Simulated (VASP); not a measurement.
Results of a VASP single-point calculation on Ba₂HN (strained measured structure)

POSCAR

```
Ba H  N
 1.0000000000000000
     2.0037846190000002    1.2011943073000000    6.9064918992999997
    -2.0037846190000002    1.2011943073000000    6.9064918992999997
     0.0000000000000000   -2.4023886145000000    6.9064918992999997
 Ba  H   N
   2   1   1
Cartesian
  0.0000000000000000 -0.0246043019350186  4.9408400277708138
  0.0000000000000001  0.0246043020350188 15.7786356701291890
 -0.0000000000000000  0.0000000000000000 -0.0000000000000000
  0.0000000000000000  0.0000000000500000 10.3597378489499992
```

```yaml
gap_between_bands_v_and_c: 1.08 eV
least_direct_gap: 1.34 eV
largest_force: 0.22 eV/Å
```

Band v is the last that the valence electrons fill when counted band by band, and c is the next. Levels in eV from the top of v:

| point | v−1 | v | c | c+1 |
| --- | --- | --- | --- | --- |
| Γ | -0.76 | -0.62 | 3.25 | 3.31 |
| T | -0.72 | -0.60 | 1.72 | 3.44 |
| H_2 | -0.42 | -0.13 | 1.78 | 2.29 |
| H_0 | -0.28 | -0.19 | 1.87 | 2.23 |
| L | -0.38 | -0.02 | 1.38 | 2.46 |
| S_0 | -0.25 | -0.22 | 1.92 | 2.24 |
| S_2 | -0.32 | -0.20 | 1.82 | 2.35 |
| F | -0.47 | -0.26 | 1.08 | 2.52 |

**Question.** Which of these levels of theory gave these results?
A. LDA
B. PBE with spin–orbit coupling
C. HSE06
D. PBEsol
E. r²SCAN
F. PBE
G. PBE0

**Answer.** F.

The INCAR was:

```
LCHARG = .TRUE.
ISMEAR = -1
NSW = 0
LELF = .TRUE.
ISIF = 2
NBANDS = 21
EDIFF = 1E-7
GGA = PE
ENCUT = 520
NELM = 120
PREC = Accurate
SIGMA = 0.02
LASPH = .TRUE.
LREAL = .FALSE.
LWAVE = .FALSE.
IBRION = -1
```

The PBE single point behind this (4 atoms in its input) took 14 min of wall time on one MPI rank of Intel Xeon Platinum 8488C. The command was `mpirun -np 1 vasp_std`. The host was shared with other jobs.
